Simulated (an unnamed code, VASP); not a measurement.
# HgSe: VASP beside the unnamed code, part 2 of 2

Aim: how closely do two programs agree when they are given the same cell, functional and k mesh?

VASP 6.6.1 and the unnamed code.

So far: The structure; VASP: band structure, PBE0.

In doubt: the hybrid run may have settled on a false gap or state, so the values of those runs are not to be relied on.

## (3) the unnamed code: band structure, PBE0

Level of this step: the unnamed code beside VASP: Kohn-Sham DFT, plane waves, PBE0 (unnamed code).

The unnamed code runs on its default PAW (the set named soft_2) files.

The same cell, functional, mesh and smearing now go to the unnamed code, which takes its cutoff from its data sets.

Contents of input.yaml:

```yaml
crystal:
  lattice:
    - [0.0, 3.036, 3.036]
    - [3.036, 0.0, 3.036]
    - [3.036, 3.036, 0.0]
  atoms:
    - { symbol: Hg, position: [0.0, 0.0, 0.0] }
    - { symbol: Se, position: [0.75, 0.75, 0.75] }
hamiltonian:
  xc: pbe0
  pseudopotentials: { kind: paw }
kpoints:
  mp_grid: { grid: [4, 4, 4] }
  band_path:
    path:
      - [0.0, 0.0, 0.0]
      - [0.5, 0.0, 0.5]
      - [0.5, 0.22222, 0.72222]
      - [0.40278, 0.34722, 0.75]
      - [0.125, 0.125, 0.25]
      - [0.05556, 0.05556, 0.05556]
      - [0.27778, 0.27778, 0.27778]
      - [0.55556, 0.38889, 0.55556]
      - [0.58333, 0.25, 0.66667]
      - [0.5, 0.30556, 0.69444]
      - [0.48611, 0.48611, 0.52778]
      - [0.625, 0.25, 0.625]
      - [0.5, 0.0, 0.5]
    npoints: 1
scf:
  occupations: { method: gaussian, width: 0.03 }
  n_extra_bands: 7
output:
  forces: true
  stress: true
  eigenvalues: true
```

Launch:

```
$ dft run input.yaml --threads 4 --pin off --max-ram 9216MiB --backend cpu --events-out ev --progress --plain --runs-dir out
```

Numbers of over 12 decimals in the logs are rounded to 6 here.

The log of the run:

```text
Warning: output.stress: scf.convergence.dr2_threshold = 1e-7 eV (the SCF's general default) is looser than the 2e-10 eV advised for a printed stress (1e-10 eV for each atom of the cell: 2). What an SCF threshold leaves in a stress goes as its square root, and in the free energy as the threshold itself, and one threshold admits the most on a small cell: [figures from the program's tests cut] Set scf.convergence.dr2_threshold to 2e-10 eV or tighter. The threshold is an SCF's pass mark: one that does not reach it within its budget of iterations ends unconverged, or closes short of it on a stop that the run arms, and scf.convergence.dr2_threshold's page says what that costs each kind of run
Warning: output.stress: scf.exx.energy_threshold = 1e-6 eV is looser than the 2e-8 eV advised for a stress under a hybrid functional (1e-8 eV for each atom of the cell: 2). Every SCF of the exchange loop can meet its threshold on dr2 while the loop round them stops early: no threshold on dr2 bounds what that leaves in the stress. Set scf.exx.energy_threshold to 2e-8 eV or tighter. The threshold is the loop's pass mark: a loop that does not reach it within its budget of cycles ends unconverged, and scf.exx.energy_threshold's page has the law
scf.n_extra_bands = 7 over 18 filled bands (N_el = 36.0): the run solves 25 bands
Engine: dft, aarch64-unknown-linux-gnu
Pseudopotentials: kind: paw
Pseudopotential: Hg, paw, valence charge 20, recommended cutoff 420 eV (normal), Hg.paw
Pseudopotential: Se, paw, valence charge 16, recommended cutoff 420 eV (normal), Se.paw
Functional definition: PBE0
  parameter a = 0.25
  parameter kappa = 0.804
  parameter beta = 0.066725
  exchange = (1 - a)*pbe_x(kappa = kappa, mu = beta*pi^2/3) + a*exact_x
  correlation = pbe_c(beta = beta)
Crystal: 2 atoms, lattice volume = 55.967 Å³
Basis set: ecut = 420 eV, 1067 PW (Γ), exchange–correlation on 60×60×60 points (8 copies of the dense FFT grid, shifted against one another)
Bands: 25, of which v1, the nominal top of the filled ones, is band 18 counted from 1 (17 counted from 0)
Symmetry: 24 space group operations
Space group: F-43m (ITA 216), of the structure as read, at distance tolerance 3.8e-5 Å
k-points: 8 of 64 (time reversal used)
Non-local potential: Hg, projectors of the file, l = 0: 3, l = 1: 2, l = 2: 2, l = 3: 1
Non-local potential: Se, projectors of the file, l = 0: 2, l = 1: 2, l = 2: 3, l = 3: 1
PAW form: soft (Blöchl's): semilocal exchange-correlation on the pseudo side does not see the compensation charge
PAW frozen core: Hg, regenerated for the run's functional, and the local potential with it (the file was generated under x = pbe(κ = 0.804, μ = 0.219515), c = pbe(β = 0.066725))
PAW frozen core: Se, regenerated for the run's functional, and the local potential with it (the file was generated under x = pbe(κ = 0.804, μ = 0.219515), c = pbe(β = 0.066725))
PAW one-centre angular grid: Hg, 590 points (default); XC on 64 Gauss nodes
PAW one-centre angular grid: Se, 590 points (default); XC on 64 Gauss nodes
Initial density: superposition of atomic densities (neutral atoms: chi_scale 0, normalization atom), corrected by the library's trained network
Initial wavefunctions: pseudopotential atomic-orbital guess
Functional: x = pbe(κ = 0.804, μ = 0.219515), c = pbe(β = 0.066725), warm-up for x = 0.75 pbe(κ = 0.804, μ = 0.219515) + 0.25 exact, c = pbe(β = 0.066725)
SCF iter   1: F=—  HF=-19282.816165 eV  |F-HF|=—  |Δ(HF+E_count)|=         —  Δρ=2.29e-3  dr2=2.33e-3  ethr=1.77e-3  ⟨swp⟩=11.8  Hψ=952  notcnv=0
preconditioner: auto → none  [insulator: Δε(μ)=1.060 eV  Ē_g=13.771 eV  σ=0.030 eV  W_gap=0.67  n_scr=14 (ndim 8)  ℏωp=21.1 eV  f_vac=0.192  D(μ)=1.61/eV (n_scr^D=14)]
iter 2 solved again at ethr=5.07e-7 eV; its pass at ethr=6.48e-6 eV (dr2=1.82e-4 eV) is discarded
SCF iter   2: F=—  HF=-19282.815585 eV  |F-HF|=—  |Δ(HF+E_count)|=   5.80e-4  Δρ=5.22e-4  dr2=1.82e-4  ethr=5.07e-7  ⟨swp⟩=3.6  Hψ=912  notcnv=0
SCF iter   3: F=—  HF=-19282.815577 eV  |F-HF|=—  |Δ(HF+E_count)|=   7.37e-6  Δρ=2.47e-4  dr2=1.36e-5  ethr=5.05e-7  ⟨swp⟩=3.0  Hψ=410  notcnv=0
SCF iter   4: F=—  HF=-19282.815603 eV  |F-HF|=—  |Δ(HF+E_count)|=   2.60e-5  Δρ=9.15e-5  dr2=2.22e-6  ethr=3.77e-8  ⟨swp⟩=3.0  Hψ=391  notcnv=0
SCF iter   5: F=—  HF=-19282.815612 eV  |F-HF|=—  |Δ(HF+E_count)|=   8.56e-6  Δρ=9.41e-6  dr2=4.48e-8  ethr=6.16e-9  ⟨swp⟩=3.1  Hψ=417  notcnv=0
SCF iter   6: F=—  HF=-19282.815612 eV  |F-HF|=—  |Δ(HF+E_count)|=   3.03e-7  Δρ=2.55e-6  dr2=2.55e-9  ethr=1.25e-10  ⟨swp⟩=4.0  Hψ=495  notcnv=0
SCF iter   7: F=-19282.815612 eV  HF=-19282.815612 eV  |F-HF|=2.47e-10  |Δ(HF+E_count)|=   4.78e-9  Δρ=7.14e-7  dr2=1.83e-10  ethr=7.08e-12  ⟨swp⟩=3.1  Hψ=446  notcnv=0
SCF 1 converged in 7 iterations: F = -19282.815612 eV  dr2 = 1.83e-10
  greatest PAW one-centre occupation: 1.000 electrons in one spin orbital (limit 2), on the Hg atom at site 0 (counted from 0), in its partial waves of l = 0
Initial density: handed on by an earlier stage of this run
Initial wavefunctions: those handed on with the density
Functional: x = 0.75 pbe(κ = 0.804, μ = 0.219515) + 0.25 exact, c = pbe(β = 0.066725)
Frozen-core exchange: fock
iter 1 solved again at ethr=4.23e-5 eV; its pass at ethr=1.00e-1 eV (dr2=1.52e-2 eV) is discarded
[...]
hybrid outer 1: dexx = +1.132e-2 eV, tail = 7.30e-3 eV
Frozen-core exchange: fock
[...]
preconditioner: auto → none  [insulator: Δε(μ)=2.334 eV  Ē_g=16.334 eV  σ=0.030 eV  W_gap=0.67  n_scr=14 (ndim 8)  ℏωp=21.1 eV  f_vac=0.193  D(μ)=1.61/eV (n_scr^D=14)]
[...]
SCF 3 stopped early in 5 iterations: F = -19284.725290 eV  dr2 = 2.01e-5
hybrid outer 2: dexx = +4.448e-4 eV, tail = 1.05e-4 eV, Δε = 9.59e-2 eV (about 1.07e-2 eV left of the loop's levels)
Frozen-core exchange: fock
[...]
preconditioner: auto → none  [insulator: Δε(μ)=2.342 eV  Ē_g=16.330 eV  σ=0.030 eV  W_gap=0.67  n_scr=14 (ndim 8)  ℏωp=21.1 eV  f_vac=0.193  D(μ)=1.61/eV (n_scr^D=14)]
[...]
SCF 4 converged in 8 iterations: F = -19284.725299 eV  dr2 = 1.79e-9
  Residual-converged pass: ⟨swp⟩=2.1  Hψ=267  notcnv=0  max |occ|·‖R‖ = 2.2e-6 eV (tolerance 2.4e-6 eV)  dr2=1.78e-9  dr2_onsite=4.08e-12  max |Δocc| = 5.5e-13
hybrid outer 3: dexx = +4.522e-7 eV, tail = 5.86e-9 eV, Δε = 6.51e-3 eV (about 2.02e-4 eV left of the loop's levels)
Frozen-core exchange: fock
iter 1 solved again at ethr=2.67e-6 eV; its pass at ethr=1.00e-1 eV (dr2=9.62e-4 eV) is discarded
SCF iter   1: F=—  HF=-19284.729836 eV  |F-HF|=—  |Δ(HF+E_count)|=         —  Δρ=1.06e-3  dr2=9.93e-4  ethr=2.67e-6  ⟨swp⟩=2.4  Hψ=604  notcnv=0
preconditioner: auto → none  [insulator: Δε(μ)=0.543 eV  Ē_g=16.328 eV  σ=0.030 eV  W_gap=1.00  n_scr=14 (ndim 8)  ℏωp=21.1 eV  f_vac=0.193  D(μ)=0.00/eV (n_scr^D=0)]
iter 2 solved again at ethr=1.46e-7 eV; its pass at ethr=2.67e-6 eV (dr2=5.27e-5 eV) is discarded
SCF iter   2: F=—  HF=-19284.729513 eV  |F-HF|=—  |Δ(HF+E_count)|=   3.23e-4  Δρ=3.96e-4  dr2=6.13e-5  ethr=1.46e-7  ⟨swp⟩=2.0  Hψ=745  notcnv=0
SCF iter   3: F=—  HF=-19284.729507 eV  |F-HF|=—  |Δ(HF+E_count)|=   6.85e-6  Δρ=1.59e-4  dr2=1.37e-5  ethr=1.46e-7  ⟨swp⟩=3.0  Hψ=400  notcnv=0
SCF iter   4: F=—  HF=-19284.729533 eV  |F-HF|=—  |Δ(HF+E_count)|=   2.62e-5  Δρ=7.72e-5  dr2=3.45e-6  ethr=2.74e-8  ⟨swp⟩=3.6  Hψ=412  notcnv=0
SCF iter   5: F=—  HF=-19284.729532 eV  |F-HF|=—  |Δ(HF+E_count)|=   6.65e-7  Δρ=1.38e-5  dr2=1.71e-7  ethr=8.24e-9  ⟨swp⟩=3.0  Hψ=394  notcnv=0
SCF iter   6: F=-19284.729533 eV  HF=-19284.729533 eV  |F-HF|=6.64e-8  |Δ(HF+E_count)|=   7.41e-7  Δρ=1.02e-5  dr2=8.57e-8  ethr=1.52e-10  ⟨swp⟩=4.1  Hψ=553  notcnv=0
SCF 5 converged in 6 iterations: F = -19284.729533 eV  dr2 = 8.57e-8
hybrid outer 1: dexx = +2.921e-5 eV, tail = 2.71e-7 eV
Frozen-core exchange: fock
SCF iter   1: F=—  HF=-19284.729533 eV  |F-HF|=—  |Δ(HF+E_count)|=         —  Δρ=1.22e-5  dr2=1.14e-7  ethr=3.77e-9  ⟨swp⟩=4.9  Hψ=452  notcnv=0
preconditioner: auto → none  [insulator: Δε(μ)=0.532 eV  Ē_g=16.330 eV  σ=0.030 eV  W_gap=1.00  n_scr=14 (ndim 8)  ℏωp=21.1 eV  f_vac=0.194  D(μ)=0.00/eV (n_scr^D=0)]
SCF iter   2: F=-19284.729533 eV  HF=-19284.729533 eV  |F-HF|=1.78e-10  |Δ(HF+E_count)|=   3.60e-8  Δρ=1.57e-6  dr2=1.39e-9  ethr=2.96e-10  ⟨swp⟩=3.0  Hψ=368  notcnv=0
SCF 6 converged in 2 iterations: F = -19284.729533 eV  dr2 = 1.39e-9
  Residual-converged pass: ⟨swp⟩=3.5  Hψ=450  notcnv=0  max |occ|·‖R‖ = 2.4e-6 eV (tolerance 2.4e-6 eV)  dr2=1.42e-9  dr2_onsite=2.85e-10  max |Δocc| = 7.7e-44
hybrid outer 2: dexx = +3.028e-9 eV, tail = 3.53e-9 eV, Δε = 5.28e-4 eV (about 1.07e-4 eV left of the loop's levels)
The gap between the highest filled level (band 17 at k=0, 8.104 eV, tied with bands 15 to 17) and the lowest unfilled level (band 18 at k=0, 8.637 eV) of the accepted state, 0.533 eV, is smaller than 0.566 eV, by which the exchange kernel's term at q+G=0 lowers a full level on this exchange mesh (bands and k-points counted from 0, the k-points as the SCF solved them, reduced by symmetry). At such a gap a filling with electrons moved from the first level into the second can be self-consistent too, and either filling can be the lower in energy. Where this run has tried the other filling, or left it for this state, further_exchange_loop says how that ended
NSCF: frozen V_eff on 13 k-points
hybrid SCF converged: 2 outer / 8 inner (+0 warm-up), last move |dexx| = 3.03e-9 eV, tail = 3.53e-9 eV
Stability not checked: this state was not tested for a lower state beside it, because the functional holds exact exchange (a hybrid, or Hartree-Fock), whose exchange loop this test does not read (fock_operator; see scf.lower_state_search)
Free energy (F): -19284.729533 eV
Frozen-core exchange: fock
Harris-Foulkes:  -19284.729533 eV  (|F-HF|=1.78e-10)
Internal energy: -19284.729533 eV  (E = F + TS)
E sigma→0 (E₀):  -19284.729533 eV
Fermi energy:    8.371266 eV
--- Per-component energies (eV) ---
  E_band       = -980.744520
  E_kinetic    = 721.461216
  E_local      = -5773.271071  (includes V_loc(G=0)·N_el)
  E_nonlocal   = -520.343695
  E_hartree    = 2645.361334
  E_xc         = -249.576519
  E_vxc        = -277.250663  (∫ρ·V_xc dr)
  E_exx        = -161.114106  (= α·E_x^exact, valence–valence)
  E_paw        = -11769.416354  (= ΣΔE_a)
  E_vpaw       = -99.834529  (= ΣTr[D̂ρ^β])
  E_aug_tail   = 0.000351  (compensation charges beyond the density's cutoff)
  E_ewald      = -4174.887579
  E_core_change = -2.943118  (= ΣΔE_core)
  E_smearing   = -0.000000  (= −TS)
  E_closure    = 0.000008  (closes the sum)
  Σ components = -19284.729533   (vs F -19284.729533, Δ=0.00e0)
--- Forces (eV/Å), atoms counted from 1 ---
  atom   1  Hg    -0.00000000     0.00000000     0.00000000
  atom   2  Se     0.00000000    -0.00000000     0.00000000
  max |Σ_I F_I| component: 3.70e-17 eV/Å
--- Stress (GPa, compression-positive) ---
        3.135308      -0.000000      -0.000000
       -0.000000       3.135308       0.000000
       -0.000000       0.000000       3.135308
  P = ⅓ Tr σ = 3.1353 GPa (31.353 kbar)
--- Band table (eV; the first three rows and the last of 8) ---
  k-point 0: bands = [... 14 lower, 0.5372, 8.1040, 8.1040, 8.1040, 8.6367, 15.2111, 15.2111, 15.2111, ... 3 higher]
  k-point 1: bands = [... 14 lower, 0.5390, 4.6371, 7.5332, 7.5332, 10.6667, 15.1023, 15.8674, 15.8674, ... 3 higher]
  k-point 2: bands = [... 14 lower, 0.9075, 2.1063, 7.0181, 7.0181, 10.7476, 16.0103, 16.0103, 16.8639, ... 3 higher]
  k-point 7: bands = [... 14 lower, 1.2223, 2.3486, 5.1042, 5.3902, 13.5312, 14.7587, 15.9113, 17.1345, ... 3 higher]
```

It took 51 s on 4 threads of Arm Neoverse N1, shared host; peak memory 0.81 GiB; 3 min of CPU time.

## (4) Side by side

Known differences besides the PAW data sets themselves: exact exchange at q = 0 is treated differently, which shows on coarse meshes; VASP keeps PBE cores, the unnamed code makes them for the functional; the data sets hold 36 valence electrons in the unnamed code (default PAW (the set named soft_2) files) and 18 in VASP; the cutoff is 420 eV in the unnamed code and 350 eV in VASP; VASP takes a coarser grid for exact exchange (PRECFOCK = Fast). Total energies have different zeros and are not compared.

Compared:

```tsv
quantity	unnamed code	VASP	difference
gap over the path points (eV)	0.533	0.083	+0.450
```

Levels at points of the path, from each program's valence-band top (eV; 4 filled, then empty):

```tsv
k (reciprocal lattice)	unnamed code	VASP
0.000 0.000 0.000	-7.57 0.00 0.00 0.00 0.53 7.11 7.11	-7.98 -0.49 -0.48 -0.48 0.08 6.65 6.66
0.500 0.000 0.500	-7.14 -5.59 -2.55 -2.55 4.38 4.39 10.29	-7.56 -6.06 -3.02 -3.02 3.91 3.93 9.86
0.500 0.222 0.722	-6.89 -5.75 -2.99 -2.71 5.39 6.46 8.03	-7.32 -6.22 -3.44 -3.18 4.92 6.00 7.58
0.403 0.347 0.750	-6.96 -5.72 -3.20 -2.15 4.64 6.13 9.37	-7.38 -6.18 -3.67 -2.62 4.17 5.67 8.92
0.125 0.125 0.250	-7.55 -2.65 -0.92 -0.26 2.67 6.49 7.52	-7.97 -3.16 -1.32 -0.69 2.12 6.05 7.07
0.056 0.056 0.056	-7.57 -0.59 -0.04 -0.04 1.06 6.99 7.16	-7.99 -1.25 -0.52 0.00 0.27 6.55 6.71
0.278 0.278 0.278	-7.56 -3.85 -0.67 -0.67 2.62 7.20 7.83	-7.98 -4.33 -1.15 -1.11 2.14 6.76 7.37
0.556 0.389 0.556	-7.13 -5.83 -2.20 -1.40 3.79 6.99 8.53	-7.56 -6.30 -2.66 -1.87 3.32 6.54 8.07
0.583 0.250 0.667	-6.95 -5.72 -3.18 -2.23 4.77 6.16 9.08	-7.37 -6.19 -3.64 -2.70 4.30 5.70 8.63
0.500 0.306 0.694	-6.96 -5.70 -3.10 -2.32 5.18 6.69 7.70	-7.38 -6.17 -3.57 -2.78 4.71 6.23 7.25
```

Among the levels compared (up to four filled and three empty ones at each point), filled levels agree within 665 meV and empty ones within 792 meV.

## (5) Looking for the cause

The difference is large enough to ask for its cause, so further runs change the set-up of one program at a time, as the table lists.

```tsv
run	difference in gap over the path points (eV)
as above	0.45
cores kept as stored, as VASP does	0.45
```

The further unnamed-code run took 52 s on 4 threads of Arm Neoverse N1, shared host.

## (6) What came out

```yaml
difference_in_gap_over_the_path_points_band_structure_pbe0: 0.45 eV
```

What this shows: The difference in gap over the path points is 0.45 eV (band structure, PBE0), beyond the 0.08 eV picked in this series as the mark of a large difference. For band structure, PBE0: no further run halves the difference in gap over the path points; only the unnamed code's side was varied. 2 further runs on this material are not shown. How closely two codes agree says nothing of how well the functional describes the real material.

[Lines on the potential files, build, host, timing and source positions are cut from VASP's logs without a mark.]

[Logs are printed without paths, hosts, clocks, repeated set-up lines and the standing remarks that a program may print on its own settings, such as how far it seeks lower states.]

[Hosts, paths, dates, database ids (printed as entryN), source tags and the programs' standing remarks are cut or masked in the printed files.]
